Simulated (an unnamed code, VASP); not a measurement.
# Cross-check of HfTe2 between VASP and the unnamed code, part 2 of 2

Aim: how closely do two programs agree when they are given the same cell, functional and k mesh? Of the first pair: The structure shown is the start of the unnamed-code relaxation below; VASP solves that cell, so the two are compared at the walk's first step.

VASP 6.6.1 and the unnamed code.

So far: The structure; the unnamed code: relaxation, PBEsol with D3(BJ); VASP: single point, PBEsol with D3(BJ), start cell, pair 1.

**3. VASP: single point, PBEsol with D3(BJ), start cell, pair 1 (continued)**

Level of this step: PBEsol with D3(BJ); plane waves and PAW (Te, Hf_pv) (VASP).

Numbers of over 12 decimals in the logs are rounded to 6 here.

OUTCAR, selected parts (step 3):

```text
ion  position               nearest neighbor table
   1  0.333  0.667  0.594-   3 2.89   3 2.89   3 2.89
   2  0.667  0.333  0.406-   3 2.89   3 2.89   3 2.89
   3  0.000  0.000  0.500-   1 2.89   2 2.89   2 2.89   1 2.89   2 2.89   1 2.89

  LATTYP: Found a hexagonal cell.
 ALAT       =     3.9924000000
 C/A-ratio  =     4.6283478609

 Subroutine GETGRP returns: Found 12 space group operations
 (whereof 12 operations were pure point group operations)

The static configuration has the point symmetry D_3d.

 Found     19 irreducible k-points:

   k-points           NKPTS =     19   k-points in BZ     NKDIM =     19   number of bands    NBANDS=     17

   dimension x,y,z NGX =    28 NGY =   28 NGZ =  126
   dimension x,y,z NGXF=    56 NGYF=   56 NGZF=  252

   ENCUT  =  400.0 eV  29.40 Ry    5.42 a.u.   6.51  6.51 30.13*2*pi/ulx,y,z

   NELECT =      22.0000    total number of electrons

 k-points in reciprocal lattice and weights: Automatic mesh
   0.00000000  0.00000000  0.00000000       0.007
   0.08333333 -0.00000000  0.00000000       0.042
   0.16666667 -0.00000000  0.00000000       0.042
   0.25000000  0.00000000  0.00000000       0.042
   0.33333333 -0.00000000  0.00000000       0.042
   0.41666667  0.00000000  0.00000000       0.042
   0.50000000  0.00000000  0.00000000       0.021
   0.08333333  0.08333333  0.00000000       0.042
   0.16666667  0.08333333  0.00000000       0.083
[...]
0.33333333  0.25000000  0.00000000       0.083
   0.33333333  0.33333333  0.00000000       0.014

 average (electrostatic) potential at core
       1 -94.9433       2 -94.9433       3 -44.3714

 E-fermi :  -1.2366

 k-point     1 :       0.0000    0.0000    0.0000
  band No.  band energies     occupation
    ...
      5     -12.1405      2.00000
      6      -5.6533      2.00000
      7      -3.3888      2.00000
      8      -3.3888      2.00000
      9      -2.5539      2.00000
     10      -0.9478      0.00619
     11      -0.9478      0.00619
     12      -0.3854      0.00000
     13      -0.3854      0.00000
     14      -0.2062      0.00000
    ...

 k-point     2 :       0.0833   -0.0000    0.0000
  band No.  band energies     occupation
    ...
      7      -3.6762      2.00000
      8      -3.3653      2.00000
      9      -2.3458      2.00000
     10      -1.7328      1.99990
     11      -1.3233      1.69960
     12      -0.3804      0.00000
     13      -0.0083      0.00000
     14       0.1594      0.00000
     15       2.4130      0.00000
     16       2.8687      0.00000
    ...

 k-point     3 :       0.1667   -0.0000    0.0000
  band No.  band energies     occupation
    ...
      7      -4.1456      2.00000
      8      -3.3147      2.00000
      9      -2.8828      2.00000
     10      -2.1481      2.00000
     11      -1.8035      1.99998
     12      -0.5776      0.00000
     13       0.4557      0.00000
     14       0.5494      0.00000
     15       1.9714      0.00000
     16       2.7475      0.00000
    ...

 Edisp (eV)   -0.79705

  Total      -2.24475    -2.24475    -0.65534     0.00000    -0.00000     0.00000
  in kB     -14.10003   -14.10003    -4.11640     0.00000    -0.00000     0.00000
  external pressure =      -10.77 kB  Pullay stress =        0.00 kB

  energy-cutoff  :      400.00
  volume of cell :      255.07
      direct lattice vectors                 reciprocal lattice vectors
     3.992400000  0.000000000  0.000000000     0.250475904  0.144612323  0.000000000
    -1.996200000  3.457520000  0.000000000     0.000000000  0.289224647  0.000000000
     0.000000000  0.000000000 18.478216000     0.000000000  0.000000000  0.054117778

 POSITION                                       TOTAL-FORCE (eV/Angst)
 -----------------------------------------------------------------------------------
     -0.00000      2.30501     10.97822        -0.000000      0.000000     -0.178543
      1.99620      1.15251      7.50000         0.000000      0.000000      0.178543
      0.00000      0.00000      9.23911         0.000000      0.000000      0.000000
 -----------------------------------------------------------------------------------
    total drift:                                0.000000      0.000000     -0.000000

  FREE ENERGIE OF THE ION-ELECTRON SYSTEM (eV)
  ---------------------------------------------------
  free  energy   TOTEN  =       -20.6297828304 eV

  energy  without entropy=      -20.6235144113  energy(sigma->0) =      -20.62664862

 total charge
# of ion       s       p       d       tot
------------------------------------------
    1        1.372   2.049   0.030   3.450
    2        1.372   2.049   0.030   3.450
    3        0.305   6.403   1.435   8.143
--------------------------------------------------
tot          3.048  10.501   1.494  15.043

[... 3 further parts left out ...]
```

Harder data sets than Hf_pv exist (the GW ones), and pressures, volumes and forces can shift noticeably with them.

**4. Side by side**

Known differences besides the potentials themselves: the data sets hold 58 valence electrons in the unnamed code (on its default PAW (the set named soft_2) files) and 22 in VASP; the cutoff is 420 eV in the unnamed code and 400 eV in VASP; the unnamed code makes its cores anew for this functional, VASP keeps those of its PBE data sets. Total energies have different zeros and are not compared.

Forces (eV/Å; atoms numbered as in POSCAR):

| atom | unnamed code x, y, z | VASP x, y, z |
| --- | --- | --- |
| Te1 | 0.000, 0.000, -0.164 | 0.000, 0.000, -0.179 |
| Te2 | 0.000, 0.000, 0.164 | 0.000, 0.000, 0.179 |
| Hf3 | 0.000, 0.000, 0.000 | 0.000, 0.000, 0.000 |

The forces differ by 6.8 meV/Å r.m.s., which is 8.1 % of the r.m.s. force of 0.084 eV/Å (both taken over all components). Where the cell holds vacuum, a pressure given here is an average over it and none of the material.

**5. The unnamed code: relaxation, PBEsol with D3(BJ)**

This run makes the geometry at which the two programs are then compared.

The structure compared here is the end of the unnamed-code relaxation.

This is the run of step 2 again, met here at its other cell.

**6. VASP: single point, PBEsol with D3(BJ), cell relaxed in part, pair 2**

The same cell, functional, mesh and smearing now go to VASP, with its own data sets.

File INCAR:

```
SYSTEM = HfTe2
PREC = Accurate
ENCUT = 500
EDIFF = 1E-06
NELM = 120
ISMEAR = -1
SIGMA = 0.05
LREAL = .FALSE.
ALGO = Normal
GGA = PS
IVDW = 12
NBANDS = 17
LASPH = .TRUE.
LORBIT = 11
LWAVE = .FALSE.
LCHARG = .FALSE.
ISIF = 2
GGA_COMPAT = .FALSE.
```

File POSCAR:

```
HfTe2
1.0
    3.8210936723      0.0000000000      0.0000000000
   -1.9105468361      3.3091641904      0.0000000000
    0.0000000000      0.0000000000     18.4782157384
Te Hf
2 1
Direct
    0.3333333333      0.6666666667      0.5974670632
    0.6666666667      0.3333333333      0.4025329368
    0.0000000000      0.0000000000      0.5000000000
```

File KPOINTS:

```
Automatic mesh
0
Gamma
12 12 1
0 0 0
```

PAW data sets: Te and Hf_pv (PBE family, release 64).

Run with:

```
$ mpirun -np 1 vasp_std
```

What it wrote:

```text
[banner, memory and clock lines left out]
running    1 mpi-ranks, on    1 nodes
[...]
[... a notice as in an earlier step ...]

 LDA part: xc-table for (Slater+PW92), standard interpolation
 POSCAR, INCAR and KPOINTS ok, starting setup
[...]
entering main loop
       N       E                     dE             d eps       ncg     rms          rms(c)
DAV:   1     0.864185608037E+02    0.86419E+02   -0.95160E+03   798   0.945E+02
DAV:   2    -0.133750214611E+02   -0.99794E+02   -0.98566E+02   830   0.166E+02
DAV:   3    -0.205023177054E+02   -0.71273E+01   -0.70920E+01   930   0.424E+01
DAV:   4    -0.206984903151E+02   -0.19617E+00   -0.19601E+00  1035   0.737E+00
[...]
DAV:  20    -0.198593280553E+02   -0.45367E-05   -0.24627E-07   730   0.123E-03    0.112E-03
DAV:  21    -0.198593299085E+02   -0.18532E-05   -0.13243E-07   614   0.761E-04    0.760E-04
DAV:  22    -0.198593300773E+02   -0.16881E-06   -0.82021E-09   621   0.245E-04
   1 F= -.20723321E+02 E0= -.20720456E+02  d E =-.573101E-02
```

OUTCAR, selected parts (step 6):

```text
 Edisp (eV)   -0.86399

  Total      -0.03407    -0.03407    -0.06304    -0.00000     0.00000     0.00000
  in kB      -0.23364    -0.23364    -0.43229    -0.00000     0.00000     0.00000
  external pressure =       -0.30 kB  Pullay stress =        0.00 kB

 POSITION                                       TOTAL-FORCE (eV/Angst)
 -----------------------------------------------------------------------------------
     -0.00000      2.20611     11.04013        -0.000000      0.000000     -0.010788
      1.91055      1.10305      7.43809        -0.000000     -0.000000      0.010788
      0.00000      0.00000      9.23911         0.000000      0.000000      0.000000
 -----------------------------------------------------------------------------------
    total drift:                                0.000000      0.000000     -0.000000

  FREE ENERGIE OF THE ION-ELECTRON SYSTEM (eV)
  ---------------------------------------------------
  free  energy   TOTEN  =       -20.7233214530 eV

  energy  without entropy=      -20.7175904467  energy(sigma->0) =      -20.72045595

[... 1 part as in an earlier step ...]

[... 2 further parts left out ...]
[key lines of the parts left out:]
E-fermi :  -0.8923
```

**7. Comparison**

What differs besides the data sets and the points named for the pairs above, as far as they apply: the data sets hold 58 valence electrons in the unnamed code (on its default PAW (the set named soft_2) files) and 22 in VASP; the cutoff is 420 eV in the unnamed code and 500 eV in VASP; the unnamed code's pressure holds a Pulay correction, VASP's none. Total energies have different zeros and are not compared.

Compared:

| quantity | unnamed code | VASP | difference |
| --- | --- | --- | --- |
| pressure (GPa) | 0.00 | -0.03 | +0.03 |

The largest component of a force difference here is 7 meV/Å. Where the cell holds vacuum, a pressure given here is an average over it and none of the material.

**8. Summary of results**

| Item | Value |
| --- | --- |
| r.m.s. force difference (single point, PBEsol with D3(BJ), start cell, pair 1) | 6.8 meV/Å |
| difference in pressure (single point, PBEsol with D3(BJ), cell relaxed in part, pair 2) | 0.028 GPa |

In words: The r.m.s. force difference is 6.8 meV/Å (single point, PBEsol with D3(BJ), start cell, pair 1), within the 12 meV/Å picked in this series as the mark of a large difference. The data sets hold unlike numbers of valence electrons (58 in the unnamed code and 22 in VASP), so part of the differences may come from the potentials. How closely two codes agree says nothing of how well the functional describes the real material.

[Lines on the potential files, build, host, timing and source positions are cut from VASP's logs without a mark.]

[Logs are printed without paths, hosts, clocks, repeated set-up lines and the standing remarks that a program may print on its own settings, such as how far it seeks lower states.]

[Hosts, paths, dates, database ids (printed as entryN), source tags and the programs' standing remarks are cut or masked in the printed files.]

[VASP runs that did not converge can be left out without a line of their own.]
